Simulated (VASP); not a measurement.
# TbTl (Pm-3m) in VASP: a series of runs

Runs on TbTl. Level: PBEsol. Tasks: single point.

All numbers are computed with VASP 6.6.1; they aren't measurements. Logs are shortened: lines on timing, memory, paths and dates and some standing lists are left out, and cuts for length are marked.

### 1 The cell of the first run

The structure is cubic, space group Pm-3m (No. 221). The conventional cell has a = 3.760 Å, b = 3.760 Å, c = 3.760 Å, α = 90.00°, β = 90.00°, γ = 90.00°. Within 4.3 Å of Tb (site symmetry m-3m) lie 8 Tl at 3.26 Å and 6 Tb at 3.76 Å. Within 4.3 Å of Tl (site symmetry m-3m) lie 8 Tb at 3.26 Å and 6 Tl at 3.76 Å.

### 2 Single point, PBEsol, collinear spin, ferromagnetic start

Input file INCAR:

```
ALGO = Normal
EDIFF = 1E-6
ENCUT = 600
GGA = PS
GGA_COMPAT = F
ISIF = 2
ISMEAR = 1
ISPIN = 2
LASPH = T
LCHARG = F
LMAXMIX = 6
LORBIT = 11
LREAL = F
LWAVE = F
MAGMOM = 6 0
NBANDS = 27
NELM = 200
PREC = Accurate
SIGMA = 0.02
```

Input file KPOINTS:

```
k-points
0
Gamma
  6 6 6
```

Input file POSCAR:

```
TbTl
1.0
    3.7600000000      0.0000000000      0.0000000000
    0.0000000000      3.7600000000      0.0000000000
    0.0000000000      0.0000000000      3.7600000000
Tb Tl
1 1
Direct
    0.0000000000      0.0000000000      0.0000000000
    0.5000000000      0.5000000000      0.5000000000
```

Potentials or basis: VASP PAW PBE potentials, release 64 (Tb, Tl_d).

Command:

```bash
$ cat potpaw_PBE.64/Tb/POTCAR potpaw_PBE.64/Tl_d/POTCAR > POTCAR
$ mpirun -np 1 vasp_std > vasp.out
```

OUTCAR:

```text
EDIFF = 1E-6
   ENCUT = 600
   GGA = PS
   ISIF = 2
   ISMEAR = 1
   ISPIN = 2
   LASPH = T
   LORBIT = 11
   LREAL = F
   NELM = 200
   PREC = Accurate

 ion  position               nearest neighbor table
   1  0.000  0.000  0.000-   2 3.26   2 3.26   2 3.26   2 3.26   2 3.26   2 3.26   2 3.26   2 3.26

   2  0.500  0.500  0.500-   1 3.26   1 3.26   1 3.26   1 3.26   1 3.26   1 3.26   1 3.26   1 3.26

  LATTYP: Found a simple cubic cell.
 ALAT       =     3.7600000000

  Lattice vectors:

 A1 = (   3.7600000000,   0.0000000000,   0.0000000000)
 A2 = (   0.0000000000,   3.7600000000,   0.0000000000)
 A3 = (   0.0000000000,   0.0000000000,   3.7600000000)

Analysis of symmetry for initial positions (statically):
=====================================================================
 Subroutine PRICEL returns:
 Original cell was already a primitive cell.

 Routine SETGRP: Setting up the symmetry group for a
 simple cubic supercell.

 Subroutine GETGRP returns: Found 48 space group operations
 (whereof 48 operations were pure point group operations)
 out of a pool of 48 trial point group operations.

The static configuration has the point symmetry O_h .

Analysis of symmetry for dynamics (positions and initial velocities):
=====================================================================
 Subroutine PRICEL returns:
 Original cell was already a primitive cell.

 Routine SETGRP: Setting up the symmetry group for a
 simple cubic supercell.

 Subroutine GETGRP returns: Found 48 space group operations
 (whereof 48 operations were pure point group operations)
 out of a pool of 48 trial point group operations.

The dynamic configuration has the point symmetry O_h .

Analysis of structural, dynamic, and magnetic symmetry:
=====================================================================
 Subroutine PRICEL returns:
 Original cell was already a primitive cell.

 Routine SETGRP: Setting up the symmetry group for a
 simple cubic supercell.

 Subroutine GETGRP returns: Found 48 space group operations
 (whereof 48 operations were pure point group operations)
 out of a pool of 48 trial point group operations.

The overall configuration has the point symmetry O_h .

 Subroutine INISYM returns: Found 48 space group operations
 (whereof 48 operations are pure point group operations),
[... 110 lines left out ...]
     AMIX     =   0.40;   BMIX     =  1.00
     AMIX_MAG =   1.60;   BMIX_MAG =  1.00
  volume/ion in A,a.u.               =      26.58       179.36
  Fermi-wavevector in a.u.,A,eV,Ry     =   1.382304  2.612176 25.997537  1.910765
  Thomas-Fermi vector in A             =   2.507008
   LORBIT       =     11    0 simple, 1 ext, 2 COOP (PROOUT), +10 PAW based schemes
   GGA     = PS    functional components
   LHFCALC =     F    Hartree Fock is set to
   AEXX    =    0.0000 exact exchange contribution
   IVDW    =     0    specifies the selected vdW correction
   LEPSILON=     F    determine dielectric tensor
   LRPA    =     F    only Hartree local field effects (RPA)
 spin polarized calculation
 Methfessel and Paxton  Order N= 1 SIGMA  =   0.02
  energy-cutoff  :      600.00
  volume of cell :       53.16
 maximum number of plane-waves:      1800
   NGX = 15   NGY = 15   NGZ = 15

 number of electron      32.0000001 magnetization       6.1291892

 Free energy of the ion-electron system (eV)
  ---------------------------------------------------
  ext. energy  EPLUGINS =         0.00000000
  ---------------------------------------------------
  free energy    TOTEN  =       -13.26975243 eV

  energy without entropy =      -13.26904020  energy(sigma->0) =      -13.26951502

 E-fermi :   5.6618     XC(G=0): -10.9404

 val. band max:        5.6613523925   @ k =   0.5000   0.1667   0.0000
 cond. band min:       5.6637768648   @ k =   0.3333   0.1667   0.0000
 fundamental gap:      0.0024244723
 Fermi energy:         5.6617763661

 spin component 1

 k-point     1 :       0.0000    0.0000    0.0000
  band No.  band energies     occupation
      1     -40.6526      1.00000
      2     -17.2062      1.00000
      3     -17.2062      1.00000
      4     -17.2062      1.00000
      5      -5.9861      1.00000
      6      -5.9861      1.00000
[... 589 lines left out ...]
     26      12.5303      0.00000
     27      14.4259      0.00000
 Fermi energy:         5.6617763661

 spin component 2

 k-point     1 :       0.0000    0.0000    0.0000
  band No.  band energies     occupation
      1     -38.0647      1.00000
      2     -15.2969      1.00000
      3     -15.2969      1.00000
      4     -15.2969      1.00000
      5      -5.9785      1.00000
      6      -5.9785      1.00000
[... 589 lines left out ...]
     26      13.2885      0.00000
     27      15.2089      0.00000

------------------------ aborting loop because EDIFF is reached ----------------------------------------

  FORCE on cell =-STRESS in cart. coord.  units (eV):
  Direction    XX          YY          ZZ          XY          YZ          ZX
  --------------------------------------------------------------------------------------
  -------------------------------------------------------------------------------------
  Total        0.1630726      0.1630726      0.1630726     -0.0000000     -0.0000000      0.0000000
  in kB        4.9150513      4.9150513      4.9150513     -0.0000000     -0.0000000      0.0000000
  external PRESSURE =       4.9150513 kB  Pullay stress =       0.0000000 kB

 VOLUME and BASIS-vectors are now :
 -----------------------------------------------------------------------------
  energy-cutoff  :      600.00
  volume of cell :       53.16
      direct lattice vectors                 reciprocal lattice vectors
     3.760000000  0.000000000  0.000000000     0.265957447  0.000000000  0.000000000
     0.000000000  3.760000000  0.000000000     0.000000000  0.265957447  0.000000000
     0.000000000  0.000000000  3.760000000     0.000000000  0.000000000  0.265957447

 POSITION                                       TOTAL-FORCE (eV/Angst)
 -----------------------------------------------------------------------------------
      0.00000      0.00000      0.00000         0.000000      0.000000      0.000000
      1.88000      1.88000      1.88000         0.000000      0.000000      0.000000
 -----------------------------------------------------------------------------------
    total drift:                                0.000000      0.000000     -0.000000

  FREE ENERGIE OF THE ION-ELECTRON SYSTEM (eV)
  ---------------------------------------------------
  free  energy   TOTEN  =       -13.2697524309 eV

  energy  without entropy=      -13.2690401986  energy(sigma->0) =      -13.26951502

 total charge

# of ion       s       p       d       f       tot
--------------------------------------------------
    1        2.048   5.616   0.480   8.150  16.294
    2        1.084   0.689   9.600   0.000  11.373
--------------------------------------------------
tot          3.132   6.305  10.081   8.150  27.667

 magnetization (x)

# of ion       s       p       d       f       tot
--------------------------------------------------
    1        0.001  -0.044   0.147   5.650   5.754
    2       -0.011   0.009   0.006   0.000   0.004
--------------------------------------------------
tot         -0.010  -0.035   0.153   5.650   5.758
```

OSZICAR:

```text
N       E                     dE             d eps       ncg     rms          rms(c)
DAV:   1     0.208576505762E+03    0.20858E+03   -0.14327E+04  3128   0.626E+03
DAV:   2     0.150693013533E+02   -0.19351E+03   -0.16914E+03  2805   0.511E+02
[... 22 lines left out ...]
DAV:  25    -0.132701329148E+02   -0.87939E-04   -0.73127E-04  3700   0.211E-01    0.177E+00
DAV:  26    -0.132698295629E+02    0.30335E-03   -0.10963E-03  3101   0.382E-01    0.639E-01
DAV:  27    -0.132697664520E+02    0.63111E-04   -0.51370E-04  3794   0.232E-01    0.258E-01
DAV:  28    -0.132697617198E+02    0.47322E-05   -0.39313E-05  3773   0.647E-02    0.175E-01
DAV:  29    -0.132697539509E+02    0.77689E-05   -0.15265E-05  2783   0.459E-02    0.135E-01
DAV:  30    -0.132697522245E+02    0.17264E-05   -0.32019E-05  2850   0.587E-02    0.298E-02
DAV:  31    -0.132697524309E+02   -0.20637E-06   -0.34832E-06  2230   0.275E-02
   1 F= -.13269752E+02 E0= -.13269515E+02  d E =-.712232E-03  mag=     6.1303
```

It took 2.3 min on 1 thread of Intel Xeon (Emerald Rapids), shared host; peak memory 0.24 GiB.

What came out:

```yaml
Free_energy: -13.2698 eV
Pressure: 0.5 GPa
Net_moment: 6.13 μB per cell
Site_moments: Tb +5.75; Tl +0.00 μB
Valence_electrons_inside_the_program's_atomic_spheres: Tb 16.29; Tl 11.37
```

Caveat: the magnetic or orbital state may not be the lowest; the PAW data sets were made with another functional, which shifts forces and pressure a little; spin-orbit coupling is left out, which moves the levels of the heavy elements; semilocal functionals describe open f shells poorly, which spoils levels, moments and volumes. The state reached can hang on the start; a lower one may exist.

### 3 Single point, PBEsol, collinear spin, ferromagnetic start

Input file INCAR:

```
SYSTEM = TbTl
PREC = Accurate
ENCUT = 600
EDIFF = 1E-6
ISMEAR = 1
SIGMA = 0.02
LREAL = .FALSE.
LASPH = .TRUE.
NELM = 200
ALGO = Normal
ISIF = 2
LWAVE = .FALSE.
LCHARG = .TRUE.
ISPIN = 2
MAGMOM = 6 0
LORBIT = 11
LMAXMIX = 6
GGA = PS
LELF = .TRUE.
LVHAR = .TRUE.
NBANDS = 27
GGA_COMPAT = .FALSE.
```

Input file KPOINTS:

```
regular mesh
0
G
  6 6 6
  0 0 0
```

POSCAR is that of step 2.

Potentials or basis: VASP PAW PBE potentials, release 64 (Tb, Tl_d).

Command:

```bash
$ cat potpaw_PBE.64/Tb/POTCAR potpaw_PBE.64/Tl_d/POTCAR > POTCAR
$ mpirun -np 1 vasp_std > vasp.out
```

OUTCAR:

```text
SYSTEM = TbTl
   PREC = Accurate
   ENCUT = 600
   EDIFF = 1E-6
   ISMEAR = 1
   LREAL = .FALSE.
   LASPH = .TRUE.
   NELM = 200
   ISIF = 2
   ISPIN = 2
   LORBIT = 11
   GGA = PS

 ion  position               nearest neighbor table
   1  0.000  0.000  0.000-   2 3.26   2 3.26   2 3.26   2 3.26   2 3.26   2 3.26   2 3.26   2 3.26

   2  0.500  0.500  0.500-   1 3.26   1 3.26   1 3.26   1 3.26   1 3.26   1 3.26   1 3.26   1 3.26

  LATTYP: Found a simple cubic cell.
 ALAT       =     3.7600000000

  Lattice vectors:

 A1 = (   3.7600000000,   0.0000000000,   0.0000000000)
 A2 = (   0.0000000000,   3.7600000000,   0.0000000000)
 A3 = (   0.0000000000,   0.0000000000,   3.7600000000)

Analysis of symmetry for initial positions (statically):
=====================================================================
 Subroutine PRICEL returns:
 Original cell was already a primitive cell.

 Routine SETGRP: Setting up the symmetry group for a
 simple cubic supercell.

 Subroutine GETGRP returns: Found 48 space group operations
 (whereof 48 operations were pure point group operations)
 out of a pool of 48 trial point group operations.

The static configuration has the point symmetry O_h .

Analysis of symmetry for dynamics (positions and initial velocities):
=====================================================================
 Subroutine PRICEL returns:
 Original cell was already a primitive cell.

 Routine SETGRP: Setting up the symmetry group for a
 simple cubic supercell.

 Subroutine GETGRP returns: Found 48 space group operations
 (whereof 48 operations were pure point group operations)
 out of a pool of 48 trial point group operations.

The dynamic configuration has the point symmetry O_h .

Analysis of structural, dynamic, and magnetic symmetry:
=====================================================================
[... 147 lines left out ...]
  ext. energy  EPLUGINS =         0.00000000
  ---------------------------------------------------
  free energy    TOTEN  =       -13.26975243 eV

  energy without entropy =      -13.26904020  energy(sigma->0) =      -13.26951502

 E-fermi :   5.6618     XC(G=0): -10.9404

 val. band max:        5.6613523925   @ k =   0.5000   0.1667   0.0000
 cond. band min:       5.6637768648   @ k =   0.3333   0.1667   0.0000
 fundamental gap:      0.0024244723
 Fermi energy:         5.6617763661

 spin component 1

 k-point     1 :       0.0000    0.0000    0.0000
  band No.  band energies     occupation
      1     -40.6526      1.00000
      2     -17.2062      1.00000
      3     -17.2062      1.00000
      4     -17.2062      1.00000
      5      -5.9861      1.00000
      6      -5.9861      1.00000
[... 589 lines left out ...]
     26      12.5303      0.00000
     27      14.4259      0.00000
 Fermi energy:         5.6617763661

 spin component 2

 k-point     1 :       0.0000    0.0000    0.0000
  band No.  band energies     occupation
      1     -38.0647      1.00000
      2     -15.2969      1.00000
      3     -15.2969      1.00000
      4     -15.2969      1.00000
      5      -5.9785      1.00000
      6      -5.9785      1.00000
[... 589 lines left out ...]
     26      13.2885      0.00000
     27      15.2089      0.00000

------------------------ aborting loop because EDIFF is reached ----------------------------------------

  FORCE on cell =-STRESS in cart. coord.  units (eV):
  Direction    XX          YY          ZZ          XY          YZ          ZX
  --------------------------------------------------------------------------------------
  -------------------------------------------------------------------------------------
  Total        0.1630726      0.1630726      0.1630726     -0.0000000     -0.0000000      0.0000000
  in kB        4.9150513      4.9150513      4.9150513     -0.0000000     -0.0000000      0.0000000
  external PRESSURE =       4.9150513 kB  Pullay stress =       0.0000000 kB

 VOLUME and BASIS-vectors are now :
 -----------------------------------------------------------------------------
  energy-cutoff  :      600.00
  volume of cell :       53.16
      direct lattice vectors                 reciprocal lattice vectors
     3.760000000  0.000000000  0.000000000     0.265957447  0.000000000  0.000000000
     0.000000000  3.760000000  0.000000000     0.000000000  0.265957447  0.000000000
     0.000000000  0.000000000  3.760000000     0.000000000  0.000000000  0.265957447

 POSITION                                       TOTAL-FORCE (eV/Angst)
 -----------------------------------------------------------------------------------
      0.00000      0.00000      0.00000         0.000000      0.000000      0.000000
      1.88000      1.88000      1.88000         0.000000      0.000000      0.000000
 -----------------------------------------------------------------------------------
    total drift:                                0.000000      0.000000     -0.000000

  FREE ENERGIE OF THE ION-ELECTRON SYSTEM (eV)
  ---------------------------------------------------
  free  energy   TOTEN  =       -13.2697524309 eV

  energy  without entropy=      -13.2690401986  energy(sigma->0) =      -13.26951502

 total charge

# of ion       s       p       d       f       tot
--------------------------------------------------
    1        2.048   5.616   0.480   8.150  16.294
    2        1.084   0.689   9.600   0.000  11.373
--------------------------------------------------
tot          3.132   6.305  10.081   8.150  27.667

 magnetization (x)

# of ion       s       p       d       f       tot
--------------------------------------------------
    1        0.001  -0.044   0.147   5.650   5.754
    2       -0.011   0.009   0.006   0.000   0.004
--------------------------------------------------
tot         -0.010  -0.035   0.153   5.650   5.758
```

OSZICAR:

```text
N       E                     dE             d eps       ncg     rms          rms(c)
DAV:   1     0.208576505762E+03    0.20858E+03   -0.14327E+04  3128   0.626E+03
DAV:   2     0.150693013533E+02   -0.19351E+03   -0.16914E+03  2805   0.511E+02
[... 22 lines left out ...]
DAV:  25    -0.132701329148E+02   -0.87939E-04   -0.73127E-04  3700   0.211E-01    0.177E+00
DAV:  26    -0.132698295629E+02    0.30335E-03   -0.10963E-03  3101   0.382E-01    0.639E-01
DAV:  27    -0.132697664520E+02    0.63111E-04   -0.51370E-04  3794   0.232E-01    0.258E-01
DAV:  28    -0.132697617198E+02    0.47322E-05   -0.39313E-05  3773   0.647E-02    0.175E-01
DAV:  29    -0.132697539509E+02    0.77689E-05   -0.15265E-05  2783   0.459E-02    0.135E-01
DAV:  30    -0.132697522245E+02    0.17264E-05   -0.32019E-05  2850   0.587E-02    0.298E-02
DAV:  31    -0.132697524309E+02   -0.20637E-06   -0.34832E-06  2230   0.275E-02
   1 F= -.13269752E+02 E0= -.13269515E+02  d E =-.712232E-03  mag=     6.1303
```

It took 2.3 min on 1 thread of Intel Xeon (Emerald Rapids), shared host; peak memory 0.24 GiB.

What came out:

- Free energy: -13.2698 eV
- Pressure: 0.5 GPa
- Net moment: 6.13 μB per cell
- Site moments: Tb +5.75; Tl +0.00 μB
- Valence electrons inside the program's atomic spheres: Tb 16.29; Tl 11.37

Caveat: the magnetic or orbital state may not be the lowest; the PAW data sets were made with another functional, which shifts forces and pressure a little; spin-orbit coupling is left out, which moves the levels of the heavy elements; semilocal functionals describe open f shells poorly, which spoils levels, moments and volumes. The state reached can hang on the start; a lower one may exist.
